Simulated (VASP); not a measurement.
# LuCuSe2 (P3m1) in VASP: single point with LDA

Aim: the single point of LuCuSe2 with LDA.

Everything below comes from runs of VASP 6.6.1. Logs are shortened: lines on timing, memory, paths and dates and some standing lists are left out, and cuts for length are marked.

## (1) The cell of the first run

Symmetry: P3m1, No. 156, trigonal system. Conventional cell: a = 4.013 Å, b = 4.013 Å, c = 6.353 Å, α = 90.00°, β = 90.00°, γ = 120.00°. Within 3.6 Å of Lu (site symmetry 3m) lie 6 Se at 2.74 to 2.87 Å and 3 Cu at 3.39 Å. Cu (site symmetry 3m) has 4 Se at 2.41 to 2.45 Å within 3.2 Å. Within 3.2 Å of Se (site symmetry 3m) lie 3 Cu at 2.45 Å and 3 Lu at 2.87 Å. Within 3.2 Å of Se (site symmetry 3m) lie 1 Cu at 2.41 Å and 3 Lu at 2.74 Å.

## (2) Single point, LDA

File INCAR:

```
SYSTEM = LuCuSe2
ALGO = Normal
EDIFF = 1E-6
ENCUT = 520
GGA = CA
ISIF = 2
ISMEAR = 0
LASPH = .True.
LCHARG = .False.
LREAL = .False.
LWAVE = .False.
NBANDS = 32
NELM = 100
PREC = Accurate
SIGMA = 0.08
```

File KPOINTS:

```
k-points
0
Gamma
  6 6 4
  0 0 0
```

File POSCAR:

```
LuCuSe2
1.0
   -2.8374750200      2.8374749400     -0.0000000100
   -0.0263234100     -2.8637984300     -2.8107817700
   -3.6336145700     -3.6336146500      3.7361808700
Lu Cu Se
1 1 2
Direct
    0.0000000000      0.0000000000      0.7985107200
    0.6666666700      0.3333333300      0.1885144300
    0.3333333300      0.6666666700      0.0648984900
    0.6666666700      0.3333333300      0.5672763600
```

Potentials or basis: VASP PAW PBE potentials, release 64 (Lu, Cu, Se).

Command:

```console
$ cat potpaw_PBE.64/Lu/POTCAR potpaw_PBE.64/Cu/POTCAR potpaw_PBE.64/Se/POTCAR > POTCAR
$ mpirun -np 1 vasp_std > vasp.out
```

OUTCAR:

```text
SYSTEM = LuCuSe2
   EDIFF = 1E-6
   ENCUT = 520
   GGA = CA
   ISIF = 2
   ISMEAR = 0
   LASPH = .True.
   LREAL = .False.
   NELM = 100
   PREC = Accurate

 ion  position               nearest neighbor table
   1  0.000  0.000  0.799-   4 2.74   4 2.74   4 2.74   3 2.87   3 2.87   3 2.87
   2  0.667  0.333  0.189-   4 2.41   3 2.45   3 2.45   3 2.45
   3  0.333  0.667  0.065-   2 2.45   2 2.45   2 2.45   1 2.87   1 2.87   1 2.87
   4  0.667  0.333  0.567-   2 2.41   1 2.74   1 2.74   1 2.74

  LATTYP: Found a hexagonal cell.
 ALAT       =     4.0127955996
 C/A-ratio  =     1.5832786826

  Lattice vectors:

 A1 = (  -2.8374750200,   2.8374749400,  -0.0000000100)
 A2 = (  -0.0263234100,  -2.8637984300,  -2.8107817700)
 A3 = (  -3.6336145700,  -3.6336146500,   3.7361808700)

Analysis of symmetry for initial positions (statically):
=====================================================================
 Subroutine PRICEL returns:
 Original cell was already a primitive cell.

 Routine SETGRP: Setting up the symmetry group for a
 hexagonal supercell.

 Subroutine GETGRP returns: Found  6 space group operations
 (whereof  6 operations were pure point group operations)
 out of a pool of 24 trial point group operations.

The static configuration has the point symmetry C_3v.

Analysis of symmetry for dynamics (positions and initial velocities):
=====================================================================
 Subroutine PRICEL returns:
 Original cell was already a primitive cell.

 Routine SETGRP: Setting up the symmetry group for a
 hexagonal supercell.

 Subroutine GETGRP returns: Found  6 space group operations
 (whereof  6 operations were pure point group operations)
 out of a pool of 24 trial point group operations.

The dynamic configuration has the point symmetry C_3v.

 Subroutine INISYM returns: Found  6 space group operations
 (whereof  6 operations are pure point group operations),
 and found     1 'primitive' translations

----------------------------------------------------------------------------------------

                                     Primitive cell

  volume of cell :      88.5991

  direct lattice vectors                    reciprocal lattice vectors
    -2.837475020  2.837474940 -0.000000010    -0.236040504  0.116385509 -0.116370203
    -0.026323410 -2.863798430 -2.810781770    -0.119654990 -0.119654994 -0.232740406
    -3.633614570 -3.633614650  3.736180870    -0.090018143 -0.090018146  0.092559092

  length of vectors
     4.012795600  4.012795600  6.353373731     0.287754636  0.287754636  0.157396691

  position of ions in fractional coordinates (direct lattice)
     1.000000000  1.000000000  0.798510720
     0.666666670  0.333333330  0.188514430
     0.333333330  0.666666670  0.064898490
     0.666666670  0.333333330  0.567276360

  ion indices of the primitive-cell ions
   primitive index   ion index
                 1           1
                 2           2
                 3           3
                 4           4

----------------------------------------------------------------------------------------

 KPOINTS: k-points

Automatic generation of k-mesh.
 Grid dimensions read from file:
 generate k-points for:    6    6    4

 Generating k-lattice:

  Cartesian coordinates                     Fractional coordinates (reciprocal lattice)
    -0.039340084  0.019397585 -0.019395034     0.166666667  0.000000000 -0.000000000
    -0.019942498 -0.019942499 -0.038790068     0.000000000  0.166666667  0.000000000
    -0.022504536 -0.022504536  0.023139773    -0.000000000  0.000000000  0.250000000

  Length of vectors
     0.047959106  0.047959106  0.039349173

  Shift w.r.t. Gamma in fractional coordinates (k-lattice)
     0.000000000  0.000000000  0.000000000

 Subroutine IBZKPT returns following result:
 ===========================================

 Found     24 irreducible k-points:

 Following reciprocal coordinates:
            Coordinates               Weight
  0.000000  0.000000  0.000000      1.000000
  0.166667  0.000000 -0.000000      6.000000
  0.333333  0.000000 -0.000000      6.000000
  0.500000  0.000000 -0.000000      3.000000
  0.166667  0.166667 -0.000000      6.000000
  0.333333  0.166667 -0.000000     12.000000
[... 16 lines left out ...]
  0.333333  0.166667  0.500000     12.000000
  0.333333  0.333333  0.500000      2.000000
   k-points           NKPTS =     24   k-points in BZ     NKDIM =     24   number of bands    NBANDS=     32
   number of dos      NEDOS =    301   number of ions     NIONS =      4
   total plane-waves  NPLWV =  43200
   dimension x,y,z NGX =    30 NGY =   30 NGZ =   48
   dimension x,y,z NGXF=    60 NGYF=   60 NGZF=   96
   ions per type =               1   1   2
   NGX,Y,Z   is equivalent  to a cutoff of  12.43, 12.43, 12.56 a.u.
   NGXF,Y,Z  is equivalent  to a cutoff of  24.86, 24.86, 25.12 a.u.
 SYSTEM =  LuCuSe2
   PREC   = accura    normal or accurate (medium, high low for compatibility)
   ISTART =      0    job   : 0-new  1-cont  2-samecut
   ICHARG =      2    charge: 1-file 2-atom 10-const
   ISPIN  =      1    spin polarized calculation?
   LNONCOLLINEAR =      F non collinear calculations
   LSORBIT =      F    spin-orbit coupling
   LASPH  =      T    aspherical Exc in radial PAW
   ENCUT  =  520.0 eV  38.22 Ry    6.18 a.u.   7.46  7.46 11.81*2*pi/ulx,y,z
   NELM   =    100;   NELMIN=  2; NELMDL= -5     # of ELM steps
   EDIFF  = 0.1E-05   stopping-criterion for ELM
   LREAL  =      F    real-space projection
   EDIFFG = 0.1E-04   stopping-criterion for IOM
   NSW    =      0    number of steps for IOM
   IBRION =     -1    ionic relax: 0-MD 1-quasi-New 2-CG
   NFREE  =      0    steps in history (QN), initial steepest desc. (CG)
   ISIF   =      2    stress and relaxation
   ISYM   =      2    0-nonsym 1-usesym 2-fastsym
   POTIM  = 0.5000    time-step for ionic-motion
   TEBEG  =    0.0;   TEEND  =   0.0 temperature during run
   PSTRESS=    0.0 pullay stress
   NELECT =      48.0000    total number of electrons
   NUPDOWN=      -1.0000    fix difference up-down
   EMIN   =  10.00;   EMAX   =-10.00  energy-range for DOS
   EFERMI =   0.00;   METHOD = LEGACY
   ISMEAR =     0;   SIGMA  =   0.08  broadening in eV -4-tet -1-fermi 0-gaus
   EFERMI_NEDOS =   21; number of points for ismear=-14 and -15
   IALGO  =     38    algorithm
   IMIX   =      4    mixing-type and parameters
     AMIX     =   0.40;   BMIX     =  1.00
     AMIX_MAG =   1.60;   BMIX_MAG =  1.00
  volume/ion in A,a.u.               =      22.15       149.47
  Fermi-wavevector in a.u.,A,eV,Ry     =   1.334583  2.521996 24.233492  1.781111
  Thomas-Fermi vector in A             =   2.463353
   LORBIT       =      0    0 simple, 1 ext, 2 COOP (PROOUT), +10 PAW based schemes
   GGA     = CA    functional components
   LHFCALC =     F    Hartree Fock is set to
   AEXX    =    0.0000 exact exchange contribution
   IVDW    =     0    specifies the selected vdW correction
   LEPSILON=     F    determine dielectric tensor
   LRPA    =     F    only Hartree local field effects (RPA)
 non-spin polarized calculation
 Gauss-broadening in eV      SIGMA  =   0.08
  energy-cutoff  :      520.00
  volume of cell :       88.60
 maximum number of plane-waves:      2412
 NGX is ok and might be reduce to    30
   NGX = 15   NGY = 15   NGZ = 23

 number of electron      48.0000031 magnetization

 Free energy of the ion-electron system (eV)
  ---------------------------------------------------
  ext. energy  EPLUGINS =         0.00000000
  ---------------------------------------------------
  free energy    TOTEN  =       -22.88770619 eV

  energy without entropy =      -22.88770619  energy(sigma->0) =      -22.88770619

 E-fermi :   3.8810     XC(G=0): -10.4874

 val. band max:        3.4050071048   @ k =   0.0000   0.0000   0.0000
 cond. band min:       4.4458058629   @ k =   0.5000   0.0000   0.5000
 fundamental gap:      1.0407987581
 Fermi energy:         3.8810462482

 k-point     1 :       0.0000    0.0000    0.0000
  band No.  band energies     occupation
      1     -52.6970      2.00000
      2     -23.6308      2.00000
      3     -23.5327      2.00000
      4     -23.5327      2.00000
      5     -10.6278      2.00000
      6      -9.1704      2.00000
[... 24 lines left out ...]
     31       7.3972      0.00000
     32      10.3265      0.00000

 k-point     2 :       0.1667    0.0000   -0.0000
  band No.  band energies     occupation
      1     -52.6963      2.00000
      2     -23.6242      2.00000
      3     -23.5619      2.00000
      4     -23.5390      2.00000
      5     -10.4484      2.00000
      6      -9.1485      2.00000
[... 24 lines left out ...]
     31       8.6331      0.00000
     32      10.1743      0.00000

 k-point     3 :       0.3333    0.0000   -0.0000
  band No.  band energies     occupation
      1     -52.6950      2.00000
      2     -23.6214      2.00000
      3     -23.6090      2.00000
      4     -23.5516      2.00000
      5     -10.0690      2.00000
      6      -9.0844      2.00000
[... 24 lines left out ...]
     31       9.1605      0.00000
     32       9.7942      0.00000

 k-point     4 :       0.5000    0.0000   -0.0000
  band No.  band energies     occupation
      1     -52.6943      2.00000
      2     -23.6487      2.00000
      3     -23.6034      2.00000
      4     -23.5578      2.00000
      5      -9.8746      2.00000
      6      -9.0292      2.00000
[... 654 lines left out ...]
     31       9.8912      0.00000
     32       9.9628      0.00000

 k-point    23 :       0.3333    0.1667    0.5000
  band No.  band energies     occupation
      1     -52.6943      2.00000
      2     -23.6334      2.00000
      3     -23.6039      2.00000
      4     -23.5730      2.00000
      5      -9.8832      2.00000
      6      -9.0078      2.00000
[... 24 lines left out ...]
     31       9.3735      0.00000
     32      10.3940      0.00000

 k-point    24 :       0.3333    0.3333    0.5000
  band No.  band energies     occupation
      1     -52.6940      2.00000
      2     -23.6157      2.00000
      3     -23.6080      2.00000
      4     -23.6008      2.00000
      5      -9.8003      2.00000
      6      -8.9623      2.00000
[... 24 lines left out ...]
     31       9.3392      0.00000
     32       9.7603      0.00000

------------------------ aborting loop because EDIFF is reached ----------------------------------------

  FORCE on cell =-STRESS in cart. coord.  units (eV):
  Direction    XX          YY          ZZ          XY          YZ          ZX
  --------------------------------------------------------------------------------------
  -------------------------------------------------------------------------------------
  Total       -2.1328520     -2.1328520     -2.1322034      0.0113294     -0.0116492     -0.0116492
  in kB      -38.5693380    -38.5693378    -38.5576087      0.2048755     -0.2106585     -0.2106586
  external PRESSURE =     -38.5654282 kB  Pullay stress =       0.0000000 kB

 VOLUME and BASIS-vectors are now :
 -----------------------------------------------------------------------------
  energy-cutoff  :      520.00
  volume of cell :       88.60
      direct lattice vectors                 reciprocal lattice vectors
    -2.837475020  2.837474940 -0.000000010    -0.236040504  0.116385509 -0.116370203
    -0.026323410 -2.863798430 -2.810781770    -0.119654990 -0.119654994 -0.232740406
    -3.633614570 -3.633614650  3.736180870    -0.090018143 -0.090018146  0.092559092

 POSITION                                       TOTAL-FORCE (eV/Angst)
 -----------------------------------------------------------------------------------
     -2.90148     -2.90148      2.98338        -0.071441     -0.071441      0.073458
     -2.58541      0.25206     -0.23260         0.071264      0.071264     -0.073276
     -1.19919     -1.19919     -1.63138        -0.061264     -0.061264      0.062994
     -3.96169     -1.12421      1.18252         0.061441      0.061441     -0.063176
 -----------------------------------------------------------------------------------
    total drift:                                0.000719      0.000709     -0.000739

  FREE ENERGIE OF THE ION-ELECTRON SYSTEM (eV)
  ---------------------------------------------------
  free  energy   TOTEN  =       -22.8877061942 eV

  energy  without entropy=      -22.8877061942  energy(sigma->0) =      -22.88770619
```

It used 130 s of CPU time on 1 thread of AMD EPYC 7R13 Processor (Zen 3), on a shared host.

What came out:

```yaml
Free_energy: -22.8877 eV
Pressure: -3.9 GPa
Largest_force: 0.125 eV/Å
Band_gap_on_the_k_mesh: 1.04 eV, indirect (least direct gap 1.16 eV)
```

Forces in eV/Å, atoms in the order of the input:
```
Lu  -0.071 -0.071  0.073
Cu   0.071  0.071 -0.073
Se  -0.061 -0.061  0.063
Se   0.061  0.061 -0.063
```

Caveat: the PAW data sets were made with another functional, which shifts forces and pressure a little; spin-orbit coupling is left out, which moves the levels of the heavy elements.
